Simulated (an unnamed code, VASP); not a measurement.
# NiS2 in two plane-wave programs, part 2 of 2

One calculation is typed for both programs; each brings its own data sets. How far apart do they land? Of the first pair: The structure shown is the start of the unnamed-code relaxation below; VASP solves that cell, so the two are compared at the walk's first step.

VASP 6.6.1 and the unnamed code.

So far: Starting point; the unnamed code: relaxation, revPBE.

**3. VASP: single point, revPBE, start cell, pair 1**

Level of this step: revPBE, zero-moment start; plane waves and PAW (Ni, S) (VASP).

The same cell, functional, mesh and smearing now go to VASP, with its own data sets.

Lines of VASP's logs that name or quote its potential files are left out.

Input file INCAR:

```
SYSTEM = NiS2
PREC = Accurate
ENCUT = 520
EDIFF = 1E-06
NELM = 200
ISMEAR = -1
SIGMA = 0.05
LREAL = .FALSE.
ALGO = Normal
GGA = RE
NBANDS = 18
ISPIN = 2
MAGMOM = 0 -0 -0
LASPH = .TRUE.
LMAXMIX = 4
LORBIT = 11
LWAVE = .FALSE.
LCHARG = .FALSE.
ISIF = 2
LDIPOL = .TRUE.
IDIPOL = 3
DIPOL = 0.5 0.5 0.311
LVHAR = .TRUE.
GGA_COMPAT = .FALSE.
NELMDL = -8
```

Input file POSCAR:

```
NiS2
1.0
    3.5864610000      0.0000000000      0.0000000000
    1.7939120000      3.1055720000      0.0000000000
    0.0000000000      0.0000000000     29.1279960000
Ni S
1 2
Direct
    0.3381561325      0.3381560627      0.3105378757
    0.0000000000      0.0000000000      0.3562670429
    0.6763121040      0.6763124474      0.2648087084
```

Input file KPOINTS:

```
Automatic mesh
0
Gamma
7 7 1
0 0 0
```

Potentials, in the order of the species: Ni and S (PBE family, release 64).

Run with:

```
$ mpirun -np 1 vasp_std
```

Numbers of over 12 decimals in the logs are rounded to 6 here.

The program printed:

```text
[banner, memory and clock lines left out]
running    1 mpi-ranks, on    1 nodes
 distrk:  each k-point on    1 cores,    1 groups
 distr:  one band on    1 cores,    1 groups

 POSCAR found type information on POSCAR NiS
 POSCAR found :  2 types and       3 ions
|                                                                             |
|               ----> ADVICE to this user running VASP <----                  |
|                                                                             |
|     You enforced a specific xc type in the INCAR file but a different       |
|     [... a line on the potential file left out ...]
|     I HOPE YOU KNOW WHAT YOU ARE DOING!                                     |
|                                                                             |

 LDA part: xc-table for (Slater+PW92), standard interpolation
 POSCAR, INCAR and KPOINTS ok, starting setup
 FFT: planning ... GRIDC
 FFT: planning ... GRID_SOFT
 FFT: planning ... GRID
 WAVECAR not read
 entering main loop
       N       E                     dE             d eps       ncg     rms          rms(c)
DAV:   1     0.147344828375E+03    0.14734E+03   -0.70381E+03  1152   0.870E+02
DAV:   2     0.771888655264E+01   -0.13963E+03   -0.13165E+03  1516   0.198E+02
DAV:   3    -0.154215800836E+02   -0.23140E+02   -0.22284E+02  1492   0.761E+01
DAV:   4    -0.162192014499E+02   -0.79762E+00   -0.79355E+00  1548   0.180E+01
DAV:   5    -0.162398875012E+02   -0.20686E-01   -0.20674E-01  1732   0.284E+00
DAV:   6    -0.162404186447E+02   -0.53114E-03   -0.53105E-03  1718   0.422E-01
DAV:   7    -0.162404461844E+02   -0.27540E-04   -0.27539E-04  1854   0.887E-02
DAV:   8    -0.162404467405E+02   -0.55607E-06   -0.55597E-06  1554   0.947E-03    0.196E+01
DAV:   9    -0.304258254918E+02   -0.14185E+02   -0.71188E+01  1392   0.170E+02    0.437E+01
DAV:  10    -0.193412551897E+02    0.11085E+02   -0.12223E+01  1476   0.680E+01    0.229E+01
DAV:  11    -0.127013128429E+02    0.66399E+01   -0.15296E+01  1470   0.706E+01    0.585E+00
DAV:  12    -0.127616970051E+02   -0.60384E-01   -0.23649E+00  1582   0.249E+01    0.335E+00
DAV:  13    -0.126825935721E+02    0.79103E-01   -0.38802E-01  1774   0.110E+01    0.961E-01
DAV:  14    -0.126881494357E+02   -0.55559E-02   -0.41812E-02  1568   0.301E+00    0.794E-01
[...]
DAV:  24    -0.126827572003E+02   -0.17767E-04   -0.32918E-06  1296   0.289E-02    0.372E-03
DAV:  25    -0.126827664495E+02   -0.92492E-05   -0.43419E-07  1220   0.574E-03    0.188E-03
DAV:  26    -0.126827772028E+02   -0.10753E-04   -0.24668E-07  1130   0.485E-03    0.144E-03
DAV:  27    -0.126827825747E+02   -0.53719E-05   -0.14665E-07  1212   0.586E-03    0.183E-03
DAV:  28    -0.126827853024E+02   -0.27278E-05   -0.86128E-08  1160   0.340E-03    0.500E-04
DAV:  29    -0.126827876616E+02   -0.23592E-05   -0.66254E-08  1222   0.107E-03    0.481E-04
DAV:  30    -0.126827889843E+02   -0.13227E-05   -0.19739E-08  1176   0.626E-04    0.203E-04
DAV:  31    -0.126827898727E+02   -0.88833E-06   -0.15192E-08  1092   0.112E-03
   1 F= -.12682790E+02 E0= -.12682153E+02  d E =-.127296E-02  mag=     0.0000
```

Parts of OUTCAR (step 3):

```text
ion  position               nearest neighbor table
   1  0.338  0.338  0.311-   3 2.45   2 2.45   2 2.45   3 2.45   2 2.49   3 2.49
   2  0.000  0.000  0.356-   1 2.45   1 2.45   1 2.49
   3  0.676  0.676  0.265-   1 2.45   1 2.45   1 2.49

  LATTYP: Found a base centered orthorhombic cell.
 ALAT       =     3.5857787668
 B/A-ratio  =     1.7324899670
 C/A-ratio  =     8.1231994203

 Subroutine GETGRP returns: Found  4 space group operations
 (whereof  2 operations were pure point group operations)

The static configuration has the point symmetry C_1h.
 The point group associated with its full space group is C_2h.

 Found     16 irreducible k-points:

   k-points           NKPTS =     16   k-points in BZ     NKDIM =     16   number of bands    NBANDS=     18

   dimension x,y,z NGX =    28 NGY =   28 NGZ =  224
   dimension x,y,z NGXF=    56 NGYF=   56 NGZF=  448

   ENCUT  =  520.0 eV  38.22 Ry    6.18 a.u.   6.67  6.67 54.16*2*pi/ulx,y,z

   NELECT =      22.0000    total number of electrons

 k-points in reciprocal lattice and weights: Automatic mesh
   0.00000000  0.00000000  0.00000000       0.020
   0.14285714  0.00000000  0.00000000       0.082
   0.28571429  0.00000000  0.00000000       0.082
   0.42857143 -0.00000000  0.00000000       0.082
   0.14285714  0.14285714  0.00000000       0.041
   0.28571429  0.14285714  0.00000000       0.082
   0.42857143  0.14285714  0.00000000       0.082
  -0.42857143  0.14285714  0.00000000       0.082
  -0.28571429  0.14285714  0.00000000       0.082
[...]
0.42857143  0.42857143  0.00000000       0.041
  -0.42857143  0.42857143  0.00000000       0.041

 dipolmoment           0.000000      0.000000      0.000001 electrons x Angstroem

 average (electrostatic) potential at core
       1 -95.9257       2 -95.6417       3 -95.6417

 E-fermi :  -4.0218

 spin component 1
 k-point     1 :       0.0000    0.0000    0.0000
  band No.  band energies     occupation
    ...
      7      -5.9001      1.00000
      8      -5.3352      1.00000
      9      -4.8527      1.00000
     10      -4.2723      0.99336
     11      -4.1786      0.95834
     12      -2.9753      0.00000
     13      -2.8945      0.00000
     14       0.9380      0.00000
     15       1.4004      0.00000
     16       1.7653      0.00000
    ...

 k-point     2 :       0.1429    0.0000    0.0000
  band No.  band energies     occupation
    ...
      7      -5.9975      1.00000
      8      -5.5580      1.00000
      9      -4.7144      1.00000
     10      -4.6312      0.99999
     11      -4.3551      0.99873
     12      -3.5257      0.00005
     13      -3.0420      0.00000
     14       1.4119      0.00000
     15       1.6700      0.00000
     16       2.1052      0.00000
    ...

 k-point     3 :       0.2857    0.0000    0.0000
  band No.  band energies     occupation
    ...
      7      -6.1014      1.00000
      8      -5.7282      1.00000
      9      -5.2676      1.00000
     10      -4.9077      1.00000
     11      -4.8338      1.00000
     12      -3.7113      0.00200
     13      -3.1148      0.00000
     14       1.7050      0.00000
     15       2.3741      0.00000
     16       2.4961      0.00000
    ...

 k-point     4 :       0.4286   -0.0000    0.0000
  band No.  band energies     occupation
    ...
      7      -5.9242      1.00000
      8      -5.8150      1.00000
      9      -5.7521      1.00000
     10      -5.4489      1.00000
     11      -5.3402      1.00000
     12      -3.3780      0.00000
     13      -3.1182      0.00000
     14       1.0507      0.00000
     15       2.7408      0.00000
     16       3.4650      0.00000
    ...

 k-point     5 :       0.1429    0.1429    0.0000
  band No.  band energies     occupation
    ...
      7      -5.9943      1.00000
      8      -5.5468      1.00000
      9      -4.6869      1.00000
     10      -4.5930      0.99999
     11      -4.4319      0.99973
     12      -3.5854      0.00016
     13      -2.9749      0.00000
     14       1.4089      0.00000
     15       1.6651      0.00000
     16       2.1040      0.00000
    ...

 k-point     6 :       0.2857    0.1429    0.0000
  band No.  band energies     occupation
    ...
      7      -6.3447      1.00000
      8      -5.6751      1.00000
      9      -4.9904      1.00000
     10      -4.9454      1.00000
     11      -4.5717      0.99998
     12      -3.5836      0.00016
     13      -3.4173      0.00001
     14       2.1139      0.00000
     15       2.1487      0.00000
     16       2.5852      0.00000
    ...

  Total       -5.5772999     -5.5945636     -5.0185656      0.0149456      0.1071900      0.1857058
  in kB      -27.5433183    -27.6285743    -24.7840266      0.0738083      0.5293542      0.9171023
  external PRESSURE =     -26.6519730 kB  Pullay stress =       0.0000000 kB

  energy-cutoff  :      520.00
  volume of cell :      324.43
      direct lattice vectors                 reciprocal lattice vectors
     3.586461000  0.000000000  0.000000000     0.278826397 -0.161062123  0.000000000
     1.793912000  3.105572000  0.000000000     0.000000000  0.322001873  0.000000000
     0.000000000  0.000000000 29.127996000     0.000000000  0.000000000  0.034331232

 POSITION                                       TOTAL-FORCE (eV/Angst)
 -----------------------------------------------------------------------------------
      1.81941      1.05017      9.04535         0.000000      0.000000      0.000000
      0.00000      0.00000     10.37735         0.069767      0.040270     -1.879253
      3.63881      2.10034      7.71335        -0.069767     -0.040270      1.879253
 -----------------------------------------------------------------------------------
    total drift:                               -0.000006     -0.000349      0.000227

  FREE ENERGIE OF THE ION-ELECTRON SYSTEM (eV)
  ---------------------------------------------------
  free  energy   TOTEN  =       -12.6827898727 eV

  energy  without entropy=      -12.6815169175  energy(sigma->0) =      -12.68215340

 vacuum level on the upper side and lower side of the slab         1.764         1.764

 total charge
# of ion       s       p       d       tot
------------------------------------------
    1        0.372   0.409   8.158   8.939
    2        1.376   2.191   0.000   3.568
    3        1.376   2.191   0.000   3.568
--------------------------------------------------
tot          3.124   4.792   8.158  16.074

 magnetization (x)
# of ion       s       p       d       tot
------------------------------------------
    1       -0.000   0.000  -0.000  -0.000
    2       -0.000   0.000   0.000   0.000
    3       -0.000   0.000   0.000   0.000
--------------------------------------------------
tot         -0.000   0.000  -0.000  -0.000

[... 6 further parts left out ...]
```

This run allows spin, but its moments start at zero, where symmetry between the spins tends to hold them, although Ni can carry a moment.

**4. Comparison**

Known differences besides the potentials themselves: the unnamed code cuts the interaction across the vacuum, VASP repeats the sheet with a dipole correction (LDIPOL); the data sets hold 30 valence electrons in the unnamed code (on its default PAW (the set named soft_2) files) and 22 in VASP; the cutoff is 420 eV in the unnamed code and 520 eV in VASP; the unnamed code makes its cores anew for this functional, VASP keeps those of its PBE data sets. Total energies have different zeros and are not compared.

Forces (eV/Å; atoms numbered as in POSCAR):

```tsv
atom	unnamed code x, y, z	VASP x, y, z
Ni1	0.000, 0.000, 0.000	0.000, 0.000, 0.000
S2	0.071, 0.041, -1.893	0.070, 0.040, -1.879
S3	-0.071, -0.041, 1.893	-0.070, -0.040, 1.879
```

The forces differ by 6.4 meV/Å r.m.s., which is 0.7 % of the r.m.s. force of 0.887 eV/Å (both taken over all components). Moments aren't recorded for both runs of this pair, so they may hold unlike magnetic states. Where the cell holds vacuum, a pressure given here is an average over it and none of the material.

**5. The unnamed code: relaxation, revPBE**

This run makes the geometry at which the two programs are then compared.

The structure compared here is the end of the unnamed-code relaxation.

This is the run of step 2 again, met here at its other cell.

**6. VASP: single point, revPBE, relaxed cell, pair 2**

The same cell, functional, mesh and smearing now go to VASP, with its own data sets.

INCAR is that of step 3.

Input file POSCAR:

```
NiS2
1.0
    3.3725480224     -0.0001356422      0.0000000000
    1.6867977143      2.9204098433      0.0000000000
    0.0000000000      0.0000000000     29.1279958533
Ni S
1 2
Direct
    0.3381561000      0.3381561000      0.3105378643
    0.0048114048      0.0048114048      0.3508099356
    0.6715007952      0.6715007952      0.2702657931
```

KPOINTS is that of step 3.

Run with:

```
$ mpirun -np 1 vasp_std
```

The program printed:

```text
[banner, memory and clock lines left out]
running    1 mpi-ranks, on    1 nodes
[...]
[... a notice as in an earlier step ...]

 LDA part: xc-table for (Slater+PW92), standard interpolation
 POSCAR, INCAR and KPOINTS ok, starting setup
[...]
entering main loop
       N       E                     dE             d eps       ncg     rms          rms(c)
DAV:   1     0.157459941892E+03    0.15746E+03   -0.72983E+03  1152   0.886E+02
DAV:   2     0.670853777481E+01   -0.15075E+03   -0.14243E+03  1576   0.204E+02
DAV:   3    -0.158428989109E+02   -0.22551E+02   -0.22034E+02  1428   0.816E+01
DAV:   4    -0.165410027263E+02   -0.69810E+00   -0.69649E+00  1546   0.181E+01
[...]
DAV:  20    -0.134233325493E+02    0.19342E-04   -0.80576E-05  1440   0.488E-02    0.321E-02
DAV:  21    -0.134233282343E+02    0.43150E-05   -0.21575E-05  1812   0.613E-02    0.349E-02
DAV:  22    -0.134233290788E+02   -0.84449E-06   -0.82366E-06  1376   0.412E-02
   1 F= -.13423329E+02 E0= -.13423265E+02  d E =-.128468E-03  mag=    -0.0000
```

Parts of OUTCAR (step 6):

```text
  Total       -0.0829259     -0.0787854     -0.0911087     -0.0035839      0.0012754      0.0022095
  in kB       -0.4631036     -0.4399810     -0.5088006     -0.0200146      0.0071223      0.0123393
  external PRESSURE =      -0.4706284 kB  Pullay stress =       0.0000000 kB

 POSITION                                       TOTAL-FORCE (eV/Angst)
 -----------------------------------------------------------------------------------
      1.71085      0.98751      9.04535        -0.000000     -0.000000      0.000000
      0.02434      0.01405     10.21839         0.000970      0.000560     -0.020995
      3.39735      1.96097      7.87230        -0.000970     -0.000560      0.020995
 -----------------------------------------------------------------------------------
    total drift:                                0.000005      0.000003      0.000114

  FREE ENERGIE OF THE ION-ELECTRON SYSTEM (eV)
  ---------------------------------------------------
  free  energy   TOTEN  =       -13.4233290788 eV

  energy  without entropy=      -13.4232006110  energy(sigma->0) =      -13.42326484

 magnetization (x)
# of ion       s       p       d       tot
------------------------------------------
    1       -0.000   0.000   0.000   0.000
    2       -0.000   0.000   0.000  -0.000
    3       -0.000   0.000   0.000  -0.000
--------------------------------------------------
tot         -0.000   0.000   0.000   0.000

[... 1 part as in an earlier step ...]

[... 2 further parts left out ...]
[key lines of the parts left out:]
E-fermi :  -3.4608
```

**7. Differences**

What differs besides the data sets and the points named for the pairs above, as far as they apply: the data sets hold 30 valence electrons in the unnamed code (on its default PAW (the set named soft_2) files) and 22 in VASP. Total energies have different zeros and are not compared.

The largest component of a force difference here is 20 meV/Å. VASP's last cycles still show a density residual of 3e-03, so its state may not be settled. Where the cell holds vacuum, a pressure given here is an average over it and none of the material.

**8. Outcome**

| Item | Value |
| --- | --- |
| r.m.s. force difference (single point, revPBE, start cell, pair 1) | 0.72 % of the r.m.s. force |
| r.m.s. force difference (single point, revPBE, relaxed cell, pair 2) | 9.6 meV/Å |

In words: The r.m.s. force difference is 9.6 meV/Å (single point, revPBE, relaxed cell, pair 2), within the 12 meV/Å picked in this series as the mark of a large difference. The data sets hold unlike numbers of valence electrons (30 in the unnamed code and 22 in VASP), so part of the differences may come from the potentials. Such differences can come from data sets, numerical settings and the points named under the comparisons, not from the functional's error against experiment.

[Lines on the potential files, build, host, timing and source positions are cut from VASP's logs without a mark.]

[Logs are printed without paths, hosts, clocks, repeated set-up lines and the standing remarks that a program may print on its own settings, such as how far it seeks lower states.]

[Hosts, paths, dates, database ids (printed as entryN), source tags and the programs' standing remarks are cut or masked in the printed files.]

[VASP runs that did not converge can be left out without a line of their own.]
